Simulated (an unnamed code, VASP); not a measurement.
## Cross-check of TiO2 (TiO2 (100) slab) between VASP and the unnamed code

Wanted: the spread between two codes on one cell, functional and k mesh. The structure shown is the end of the unnamed-code relaxation below.

Calculated with the unnamed code; plane waves, with VASP 6.6.1 beside it; PBEsol.

## (1) The starting structure

The cell holds 96 atoms: 32 Ti and 64 O. Cell: a = 9.818 Å, b = 11.039 Å, c = 22.000 Å, α = 90.0°, β = 90.0°, γ = 90.0°. Vacuum lies along c.

## (2) the unnamed code: relaxation, PBEsol

The unnamed code runs on its PAW soft_1 files.

This run makes the geometry at which the two programs are then compared.

Input file input.yaml:

```yaml
crystal:
  lattice:
    - [9.818394, 0.0, 0.0]
    - [0.0, 11.039238, 0.0]
    - [0.0, 0.0, 22.0]
  atoms:
    - { symbol: Ti, position: [0.14206338, 0.19466962, 0.34839264] }
    - { symbol: Ti, position: [0.36360333, 0.0749398, 0.44930243] }
    - { symbol: Ti, position: [0.39206101, 0.30562757, 0.34840157] }
    - { symbol: Ti, position: [0.11362425, 0.42531383, 0.44932314] }
    - { symbol: Ti, position: [0.11361829, 0.17530968, 0.55079012] }
    - { symbol: Ti, position: [0.39205832, 0.05565291, 0.65171638] }
    - { symbol: Ti, position: [0.36360746, 0.32494463, 0.55080969] }
    - { symbol: Ti, position: [0.14205485, 0.44466937, 0.65171607] }
    - { symbol: O, position: [0.45975972, 0.18336025, 0.39490982] }
    - { symbol: O, position: [0.03862906, 0.06019662, 0.49612725] }
    - { symbol: O, position: [0.2079648, 0.05930416, 0.4003429] }
    - { symbol: O, position: [0.28549996, 0.20398476, 0.2999885] }
    - { symbol: O, position: [0.20975722, 0.31691552, 0.39492013] }
    - { symbol: O, position: [0.28861841, 0.44010881, 0.49612902] }
    - { symbol: O, position: [0.45795728, 0.44097506, 0.40035969] }
    - { symbol: O, position: [0.03549382, 0.29632282, 0.29999271] }
    - { symbol: O, position: [0.45798017, 0.19101218, 0.59976622] }
    - { symbol: O, position: [0.03548811, 0.04631249, 0.70012516] }
    - { symbol: O, position: [0.20975411, 0.06693395, 0.60519655] }
    - { symbol: O, position: [0.2886357, 0.19010907, 0.50398702] }
    - { symbol: O, position: [0.20797673, 0.30932443, 0.599768] }
    - { symbol: O, position: [0.28548412, 0.45402577, 0.70012504] }
    - { symbol: O, position: [0.45975299, 0.43339585, 0.60519643] }
    - { symbol: O, position: [0.03863868, 0.31019429, 0.5039848] }
    - { symbol: Ti, position: [0.14206338, 0.69466962, 0.34839264] }
    - { symbol: Ti, position: [0.36360333, 0.5749398, 0.44930243] }
    - { symbol: Ti, position: [0.39206101, 0.80562757, 0.34840157] }
    - { symbol: Ti, position: [0.11362425, 0.92531383, 0.44932314] }
    - { symbol: Ti, position: [0.11361829, 0.67530968, 0.55079012] }
    - { symbol: Ti, position: [0.39205832, 0.55565291, 0.65171638] }
[... 60 atom lines left out ...]
    - { symbol: O, position: [0.70975411, 0.56693395, 0.60519655] }
    - { symbol: O, position: [0.7886357, 0.69010907, 0.50398702] }
    - { symbol: O, position: [0.70797673, 0.80932443, 0.599768] }
    - { symbol: O, position: [0.78548412, 0.95402577, 0.70012504] }
    - { symbol: O, position: [0.95975299, 0.93339585, 0.60519643] }
    - { symbol: O, position: [0.53863868, 0.81019429, 0.5039848] }
basis:
  ecutwfc: 420
  xc_grid: 2
hamiltonian:
  xc: pbesol
  pseudopotentials: { kind: paw, paw: { folder: soft_1 }, xc_functional: pbe }
kpoints:
  mp_grid: { grid: [1, 1, 1] }
scf:
  occupations: { method: fermi_dirac, width: 0.01 }
  max_iter: 100
output:
  forces: true
relax:
  f_tol: 0.015
  max_steps: 80
  random_displacement: { amplitude: 0.05, seed: 2304 }
```

Command:

```console
> dft run input.yaml --threads 32 --pin off --max-ram 84787MiB --backend cuda --events-out ev --progress --plain --runs-dir out --max-vram 78GiB
```

Numbers of over 12 decimals in the logs are rounded to 6 here.

Output:

```text
[...]
Engine: dft, aarch64-unknown-linux-gnu
[...]
Pseudopotential: Ti, paw, valence charge 12, recommended cutoff 420 eV (normal), soft_1/Ti.paw
Pseudopotential: O, paw, valence charge 6, recommended cutoff 420 eV (normal), soft_1/O.paw
Functional definition: PBEsol
[...]
Crystal: 96 atoms, lattice volume = 2384.527 Å³
Basis set: ecut = 420 eV, 46709 PW (Γ), exchange–correlation on 144×150×300 points (8 copies of the dense FFT grid, shifted against one another)
Bands: 480, of which v1, the nominal top of the filled ones, is band 384 counted from 1 (383 counted from 0)
[...]
k-points: 1
[...]
Functional: x = pbesol(κ = 0.804, μ = 0.123457), c = pbesol(β = 0.046)
[...]
SCF 1 converged in 15 iterations: F = -115175.593710 eV  dr2 = 5.49e-7
[...]
relax step   1: F+E_penalty+E_count = -115175.59370959 eV  Δ(F+E_penalty+E_count) = +0.000e0 eV  max|allowed force component| = 2.378e0 eV/Å  Δτ_max = 0.0000 Å  (15 SCF iters, dr2 threshold 5.63e-6 eV [...]
[...]
SCF iter   7: F=-115177.172319 eV  HF=-115177.172309 eV  |F-HF|=1.07e-5  |Δ(HF+E_count)|=   2.00e-5  Δρ=4.49e-5  dr2=4.53e-5  ethr=1.30e-8  ⟨swp⟩=3.0  Hψ=1465  notcnv=0
SCF 2 converged in 7 iterations: F = -115177.172319 eV  dr2 = 4.53e-5
[...]
SCF iter   1: F=—  HF=-115177.886328 eV  |F-HF|=—  |Δ(HF+E_count)|=         —  Δρ=5.26e-3  dr2=8.13e-1  ethr=1.21e-3  ⟨swp⟩=3.0  Hψ=833  notcnv=0  defer=91
[...]
SCF 6 converged in 7 iterations: F = -115177.668778 eV  dr2 = 5.45e-8
relax step   6: F+E_penalty+E_count = -115177.66877842 eV  Δ(F+E_penalty+E_count) = -1.263e-4 eV  max|allowed force component| = 5.505e-3 eV/Å  Δτ_max = 0.0036 Å  (7 SCF iters, accepted)
SCF converged after 7 iterations
[...]
```

Elapsed: 8.4 s, on 1 × NVIDIA GB200 (shared by up to 2 runs) with 32 threads of Arm Neoverse V2, shared host; peak memory 1.5 GiB.

## (3) VASP: single point, PBEsol

The same cell, functional, mesh and smearing now go to VASP, with its own data sets.

Lines of VASP's logs that name or quote its potential files are left out.

Input file INCAR:

```
SYSTEM = TiO2
PREC = Accurate
ENCUT = 520
EDIFF = 1E-06
NELM = 120
ISMEAR = -1
SIGMA = 0.01
LREAL = Auto
ALGO = Normal
GGA = PS
NBANDS = 456
LASPH = .TRUE.
LORBIT = 11
LWAVE = .FALSE.
LCHARG = .FALSE.
ISIF = 2
GGA_COMPAT = .FALSE.
EFERMI = MIDGAP
NCORE = 2
```

Input file POSCAR:

```
TiO2
1.0
    9.8183940000      0.0000000000      0.0000000000
    0.0000000000     11.0392380000      0.0000000000
    0.0000000000      0.0000000000     22.0000000000
Ti O
32 64
Direct
    0.1417700000      0.1944700000      0.3483200000
    0.3633200000      0.0747700000      0.4492400000
    0.3917800000      0.3053900000      0.3483100000
    0.1133600000      0.4251600000      0.4492300000
    0.1133500000      0.1751900000      0.5507500000
    0.3918000000      0.0554300000      0.6516500000
    0.3634000000      0.3247000000      0.5507400000
    0.1418000000      0.4444700000      0.6516300000
    0.1418400000      0.6944300000      0.3483500000
    0.3633400000      0.5747300000      0.4492700000
    0.3918100000      0.8054100000      0.3483500000
    0.1133700000      0.9251400000      0.4492800000
    0.1133400000      0.6751500000      0.5507400000
    0.3918100000      0.5554600000      0.6516500000
    0.3634000000      0.8247700000      0.5507200000
    0.1418300000      0.9444200000      0.6516400000
    0.6417900000      0.1944600000      0.3483200000
    0.8633900000      0.0747300000      0.4492300000
    0.8917700000      0.3054400000      0.3483200000
    0.6133400000      0.4251600000      0.4492300000
    0.6134100000      0.1751600000      0.5507300000
    0.8918400000      0.0554200000      0.6516500000
    0.8633600000      0.3247700000      0.5507200000
    0.6418000000      0.4444600000      0.6516300000
    0.6418200000      0.6945000000      0.3483600000
    0.8633800000      0.5747600000      0.4492600000
    0.8918400000      0.8054200000      0.3483400000
    0.6133500000      0.9251800000      0.4492400000
    0.6133600000      0.6751300000      0.5507300000
    0.8918000000      0.5554400000      0.6516600000
[... 60 atom lines left out ...]
    0.7094800000      0.5666900000      0.6051100000
    0.7883600000      0.6899200000      0.5039200000
    0.7076800000      0.8091100000      0.5997000000
    0.7852600000      0.9537400000      0.7000600000
    0.9595100000      0.9332000000      0.6051100000
    0.5383700000      0.8100200000      0.5039200000
```

Input file KPOINTS:

```
Automatic mesh
0
Gamma
1 1 1
0 0 0
```

PAW data sets: Ti_sv and O (PBE family, release 64).

Command:

```console
> mpirun -np 8 vasp_gam
```

Output:

```text
[banner, memory and clock lines left out]
running    8 mpi-ranks, on    1 nodes
[...]
|                                                                             |
|               ----> ADVICE to this user running VASP <----                  |
|                                                                             |
|     You enforced a specific xc type in the INCAR file but a different       |
|     [... a line on the potential file left out ...]
|     I HOPE YOU KNOW WHAT YOU ARE DOING!                                     |
|                                                                             |

 LDA part: xc-table for (Slater+PW92), standard interpolation
 POSCAR, INCAR and KPOINTS ok, starting setup
[...]
entering main loop
       N       E                     dE             d eps       ncg     rms          rms(c)
DAV:   1     0.137030222126E+05    0.13703E+05   -0.43069E+05   928   0.182E+03
DAV:   2     0.192456316827E+04   -0.11778E+05   -0.11245E+05  1000   0.562E+02
DAV:   3    -0.828489178389E+03   -0.27531E+04   -0.26831E+04  1152   0.252E+02
DAV:   4    -0.110904803596E+04   -0.28056E+03   -0.27982E+03  1304   0.865E+01
[...]
DAV:  30    -0.881041733635E+03   -0.26657E-05   -0.13943E-07   528   0.698E-04    0.381E-04
DAV:  31    -0.881041735923E+03   -0.22877E-05   -0.10485E-07   536   0.516E-04    0.305E-04
DAV:  32    -0.881041736357E+03   -0.43388E-06   -0.32111E-08   528   0.419E-04
   1 F= -.88104174E+03 E0= -.88104174E+03  d E =0.000000E+00
```

Parts of OUTCAR (step 3):

```text
  FREE ENERGIE OF THE ION-ELECTRON SYSTEM (eV)
  ---------------------------------------------------
  free  energy   TOTEN  =      -881.0417363568 eV

  energy  without entropy=     -881.0417363568  energy(sigma->0) =     -881.04173636
```

## (4) Differences

Known differences besides the potentials themselves: the cutoff is 420 eV in the unnamed code and 520 eV in VASP (PREC = Accurate, projectors in real space); the unnamed code makes its cores anew for this functional, VASP keeps those of its PBE data sets. Total energies have different zeros and are not compared.

The two programs side by side:

| quantity | unnamed code | VASP | difference |
| --- | --- | --- | --- |
| gap on the k mesh (eV) | 2.431 | 2.404 | +0.027 |

Forces on 8 of the 96 atoms, those with the largest forces and the largest differences (eV/Å; atoms numbered as in POSCAR):

| atom | unnamed code x, y, z | VASP x, y, z |
| --- | --- | --- |
| Ti1 | 0.001, -0.003, 0.003 | -0.071, -0.099, 0.041 |
| Ti3 | 0.001, 0.002, 0.003 | -0.073, 0.095, 0.041 |
| Ti9 | -0.001, 0.003, -0.002 | -0.074, -0.096, 0.033 |
| Ti16 | 0.000, 0.000, 0.001 | -0.070, -0.099, -0.033 |
| Ti17 | 0.002, -0.001, 0.003 | -0.069, -0.101, 0.042 |
| Ti25 | -0.002, -0.002, -0.001 | -0.072, -0.102, 0.034 |
| Ti30 | 0.000, 0.001, 0.000 | -0.073, 0.096, -0.039 |
| Ti32 | 0.001, -0.001, 0.001 | -0.070, -0.100, -0.034 |

The forces differ by 45 meV/Å r.m.s., where the r.m.s. force is 0.002 eV/Å in the unnamed code and 0.045 eV/Å in VASP: the atoms lie near their places of rest in the unnamed code, so a percentage would say little (all taken over all components). A gap on the mesh is an upper bound, since the band edges may lie between its points. Where the cell holds vacuum, a pressure given here is an average over it and none of the material.

## (5) Summary of results

- r.m.s. force difference (single point, PBEsol): 45 meV/Å

The r.m.s. force difference is 45 meV/Å (single point, PBEsol), beyond the 12 meV/Å picked in this series as the mark of a large difference. What causes the difference of the single point, PBEsol pair stays open here. Such differences can come from data sets, numerical settings and the points named under the comparisons, not from the functional's error against experiment.

[Lines on the potential files, build, host, timing and source positions are cut from VASP's logs without a mark.]

[Logs are printed without paths, hosts, clocks, repeated set-up lines and the standing remarks that a program may print on its own settings, such as how far it seeks lower states.]

[Hosts, paths, dates, database ids (printed as entryN), source tags and the programs' standing remarks are cut or masked in the printed files.]

[VASP runs that did not converge can be left out without a line of their own.]
